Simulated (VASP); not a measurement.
# How U changes MnAs, part 3 of 3

What does DFT+U do to MnAs? The start is a cell from a database of measured crystal structures.

VASP 6.6.1, plane waves and PAW; the level of theory is named at each step.

Still holding for the runs below: The magnetic state follows from one typed start and may not be the lowest. The k-mesh is coarse for a metal. A U on the itinerant d states of such a compound is hard to justify; it moves the bands at the Fermi level and favours large moments.

So far, largest spin moment in the PAW sphere (μB): step 2 (series over U, start order fm, U 0, PBEsol) 3.21; step 4 (series over U, start order fm, U 3, PBEsol, DFT+U) 3.89; step 6 (series over U, start order fm, U 4, PBEsol, DFT+U) 4.11; step 7 (series over U, start order AFM, U 4, PBEsol, DFT+U) 4.06; step 8 (series over U, start order fm, U 4 (run 2), PBEsol, DFT+U) 3.76.

The database entry behind the starting cell differs from later determinations by our own check (0.1 to 0.3 % short, probably kX units), so it need not match the best structure at ambient conditions.

**10. Series over U, start order fm, U 8**

This step: PBEsol, DFT+U (Mn d 8 eV), spin-polarised from a ferromagnetic start; plane waves and PAW (As, Mn_pv) (VASP 6.6.1).

The input, INCAR:

```
SYSTEM = MnAs
PREC = Accurate
ENCUT = 350
EDIFF = 1E-06
NELM = 150
ISMEAR = 0
SIGMA = 0.05
LREAL = .FALSE.
ALGO = Normal
GGA = PS
NBANDS = 27
ISPIN = 2
MAGMOM = 0 0 4 4
LDAU = .TRUE.
LDAUTYPE = 2
LDAUL = -1 2
LDAUU = 0 8
LDAUJ = 0 0
LDAUPRINT = 1
LASPH = .TRUE.
LMAXMIX = 4
LORBIT = 11
LWAVE = .FALSE.
LCHARG = .FALSE.
AMIX = 0.2
BMIX = 1E-04
AMIX_MAG = 0.8
BMIX_MAG = 1E-04
NEDOS = 1200
```

The input, POSCAR:

```
MnAs
1.0
    3.7100000000      0.0000000000      0.0000000000
   -1.8550000000      3.2129542480      0.0000000000
    0.0000000000      0.0000000000      5.6910000000
As Mn
2 2
Direct
    0.6666666667      0.3333333333      0.7500000000
    0.3333333333      0.6666666667      0.2500000000
    0.0000000000      0.0000000000      0.5000000000
    0.0000000000      0.0000000000      0.0000000000
```

The input, KPOINTS:

```
Automatic mesh
0
Gamma
5 5 3
0 0 0
```

The projector-augmented-wave data sets are As and Mn_pv (PBE family, release 64).

Command:

```console
> mpirun -np 1 vasp_std
```

The program printed:

```text
[... set-up lines as in an earlier step ...]
 entering main loop
       N       E                     dE             d eps       ncg     rms          rms(c)
DAV:   1     0.287187179694E+03    0.28719E+03   -0.16456E+04  1216   0.110E+03
DAV:   2    -0.356886601266E+01   -0.29076E+03   -0.27946E+03  1095   0.340E+02
DAV:   3    -0.194802983391E+02   -0.15911E+02   -0.15580E+02  1232   0.879E+01
DAV:   4    -0.197563794479E+02   -0.27608E+00   -0.27522E+00  1247   0.113E+01
[...]
DAV:  15    -0.229324191666E+02   -0.96565E-05   -0.33093E-06  1087   0.232E-02    0.174E-02
DAV:  16    -0.229324235380E+02   -0.43713E-05   -0.30954E-06  1021   0.153E-02    0.559E-03
DAV:  17    -0.229324239335E+02   -0.39557E-06   -0.10120E-06   899   0.894E-03
   1 F= -.22932424E+02 E0= -.22931769E+02  d E =-.130928E-02  mag=     8.1275
```

It took 14 s on 1 MPI rank of Intel Xeon 6975P-C (Granite Rapids), shared host; peak memory 0.17 GiB.

From OUTCAR (step 10):

```text
  Total        6.1480912      6.1480912      7.8943499      0.0000000      0.0000000      0.0000000
  in kB      145.2057601    145.2057601    186.4489398      0.0000000      0.0000000      0.0000000
  external PRESSURE =     158.9534867 kB  Pullay stress =       0.0000000 kB

 POSITION                                       TOTAL-FORCE (eV/Angst)
 -----------------------------------------------------------------------------------
      1.85500      1.07098      4.26825        -0.000000     -0.000000      0.000000
     -0.00000      2.14197      1.42275        -0.000000      0.000000      0.000000
      0.00000      0.00000      2.84550         0.000000      0.000000      0.000000
      0.00000      0.00000      0.00000         0.000000      0.000000      0.000000
 -----------------------------------------------------------------------------------
    total drift:                               -0.000000      0.000000     -0.000000

  FREE ENERGIE OF THE ION-ELECTRON SYSTEM (eV)
  ---------------------------------------------------
  free  energy   TOTEN  =       -22.9324239335 eV

  energy  without entropy=      -22.9311146491  energy(sigma->0) =      -22.93176929

 magnetization (x)
# of ion       s       p       d       tot
------------------------------------------
    1        0.012  -0.329   0.009  -0.309
    2        0.012  -0.329   0.009  -0.309
    3        0.046   0.028   4.346   4.420
    4        0.046   0.028   4.346   4.420
--------------------------------------------------
tot          0.116  -0.604   8.710   8.222

[... 2 parts as in an earlier step ...]

[... 1 further part left out ...]
[key lines of the parts left out:]
E-fermi :   6.8288
```

Spin moment in the PAW sphere by atom:

```
atom  spin moment in the PAW sphere (μB)
 As1                               -0.31
 As2                               -0.31
 Mn3                                4.42
 Mn4                                4.42
```

Energy at zero smearing: -22.93177 eV.

The run ends at a pressure of 15.90 GPa.

**11. Series over U, start order AFM, U 8**

This step: PBEsol, DFT+U (Mn d 8 eV), spin-polarised from an antiferromagnetic start; plane waves and PAW (As, Mn_pv) (VASP 6.6.1).

INCAR, as its differences from that of step 10:

```diff
@@ -12,3 +12,3 @@
 ISPIN = 2
-MAGMOM = 0 0 4 4
+MAGMOM = 0 0 4 -4
 LDAU = .TRUE.
```

POSCAR is that of step 10.

KPOINTS is that of step 10.

Command:

```console
> mpirun -np 1 vasp_std
```

The program printed:

```text
[... set-up lines as in an earlier step ...]
 entering main loop
       N       E                     dE             d eps       ncg     rms          rms(c)
DAV:   1     0.287551296157E+03    0.28755E+03   -0.16338E+04  1216   0.108E+03
DAV:   2    -0.317319328531E+01   -0.29072E+03   -0.28071E+03  1098   0.342E+02
DAV:   3    -0.192606224641E+02   -0.16087E+02   -0.15801E+02  1239   0.892E+01
DAV:   4    -0.195522966863E+02   -0.29167E+00   -0.29072E+00  1271   0.118E+01
[...]
DAV:  15    -0.225693847854E+02   -0.49045E-05   -0.37062E-06  1204   0.116E-02    0.171E-02
DAV:  16    -0.225693887627E+02   -0.39773E-05   -0.50664E-06  1225   0.191E-02    0.346E-03
DAV:  17    -0.225693887826E+02   -0.19879E-07   -0.20403E-07   604   0.330E-03
   1 F= -.22569389E+02 E0= -.22567829E+02  d E =-.311909E-02  mag=     0.0000
```

It took 14 s on 1 MPI rank; peak memory 0.17 GiB.

From OUTCAR (step 11):

```text
  Total        7.1513695      7.1513695      6.3348051      0.0000000      0.0000000      0.0000000
  in kB      168.9012118    168.9012118    149.6155746      0.0000000      0.0000000      0.0000000
  external PRESSURE =     162.4726661 kB  Pullay stress =       0.0000000 kB

 POSITION                                       TOTAL-FORCE (eV/Angst)
 -----------------------------------------------------------------------------------
      1.85500      1.07098      4.26825         0.000000      0.000000      0.000000
     -0.00000      2.14197      1.42275        -0.000000     -0.000000      0.000000
      0.00000      0.00000      2.84550        -0.000000      0.000000      0.000000
      0.00000      0.00000      0.00000         0.000000      0.000000      0.000000
 -----------------------------------------------------------------------------------
    total drift:                               -0.000000      0.000000     -0.000000

  FREE ENERGIE OF THE ION-ELECTRON SYSTEM (eV)
  ---------------------------------------------------
  free  energy   TOTEN  =       -22.5693887826 eV

  energy  without entropy=      -22.5662696929  energy(sigma->0) =      -22.56782924

 magnetization (x)
# of ion       s       p       d       tot
------------------------------------------
    1        0.000   0.000   0.000   0.000
    2        0.000   0.000   0.000   0.000
    3        0.043   0.058   4.377   4.478
    4       -0.043  -0.058  -4.377  -4.478
--------------------------------------------------
tot          0.000   0.000  -0.000  -0.000

[... 2 parts as in an earlier step ...]

[... 1 further part left out ...]
[key lines of the parts left out:]
E-fermi :   6.8662
```

Spin moment in the PAW sphere by atom:

```
atom  spin moment in the PAW sphere (μB)
 As1                                0.00
 As2                                0.00
 Mn3                                4.48
 Mn4                               -4.48
```

The density of states holds every band computed, so its fall toward the upper end of the range is no gap.

Energy at zero smearing: -22.56783 eV.

**12. Summary**

This step: DFT+U series, PBEsol; plane waves and PAW (VASP 6.6.1).

No new run; the numbers come from the runs before.

Energies at different U are not comparable. U series, by row:

```
U (eV)  J (eV)  LDAUTYPE  start  energy (eV/atom)  mean moment (μB)  gap on the mesh (eV)  pressure (GPa)
     0       0         -     fm            -7.557              3.21                     0          -8.254
     0       0         -    afm            -7.538             3.005                     0          -11.14
     3       0         2     fm            -6.671             3.891                     0            2.75
     3       0         2    afm            -6.595             3.898                     0           2.622
     4       0         2     fm             -6.44             4.107                     0            7.75
     4       0         2    afm            -6.358             4.058                     0           5.896
     4     0.9         4     fm            -6.417             3.758                     0          0.1941
     4     0.9         4    afm            -6.347             3.729                     0        -0.08169
     8       0         2     fm            -5.733              4.42                     0            15.9
     8       0         2    afm            -5.642             4.478                     0           16.25
```

**13. Results**

| Item | Value |
| --- | --- |
| U = 0 eV, J = 0 eV, fm start | mean size of the moments 3.21 μB |
| U = 0 eV, J = 0 eV, afm start | mean size of the moments 3.00 μB |
| U = 3 eV, J = 0 eV, fm start | mean size of the moments 3.89 μB |
| U = 3 eV, J = 0 eV, afm start | mean size of the moments 3.90 μB |
| U = 4 eV, J = 0 eV, fm start | mean size of the moments 4.11 μB |
| U = 4 eV, J = 0 eV, afm start | mean size of the moments 4.06 μB |
| U = 4 eV, J = 0.9 eV, fm start | mean size of the moments 3.76 μB |
| U = 4 eV, J = 0.9 eV, afm start | mean size of the moments 3.73 μB |
| U = 8 eV, J = 0 eV, fm start | mean size of the moments 4.42 μB |
| U = 8 eV, J = 0 eV, afm start | mean size of the moments 4.48 μB |

For the ferromagnetic start without J, from U = 0 to 8 eV the mean moment goes from 3.21 to 4.42 μB, the cell stays metallic, and the pressure goes from -8.3 to 15.9 GPa. A jump between neighbouring rows can also mean that the runs ended in different spin or orbital states. U acts inside the PAW spheres, so the same number means something else in a code with other projectors.

[Lines on the potential files, build, host, timing and source positions are cut from VASP's logs without a mark.]

[Logs are printed without paths, hosts, clocks, repeated set-up lines and the standing remarks that a program may print on its own settings, such as how far it seeks lower states.]

[Hosts, paths, dates, database ids (printed as entryN), source tags and the programs' standing remarks are cut or masked in the printed files.]

[In band tables of VASP the shares of atoms and orbitals are scaled to a sum of 1 inside the atoms' spheres.]

[Runs that stopped without an error message from VASP are left out.]
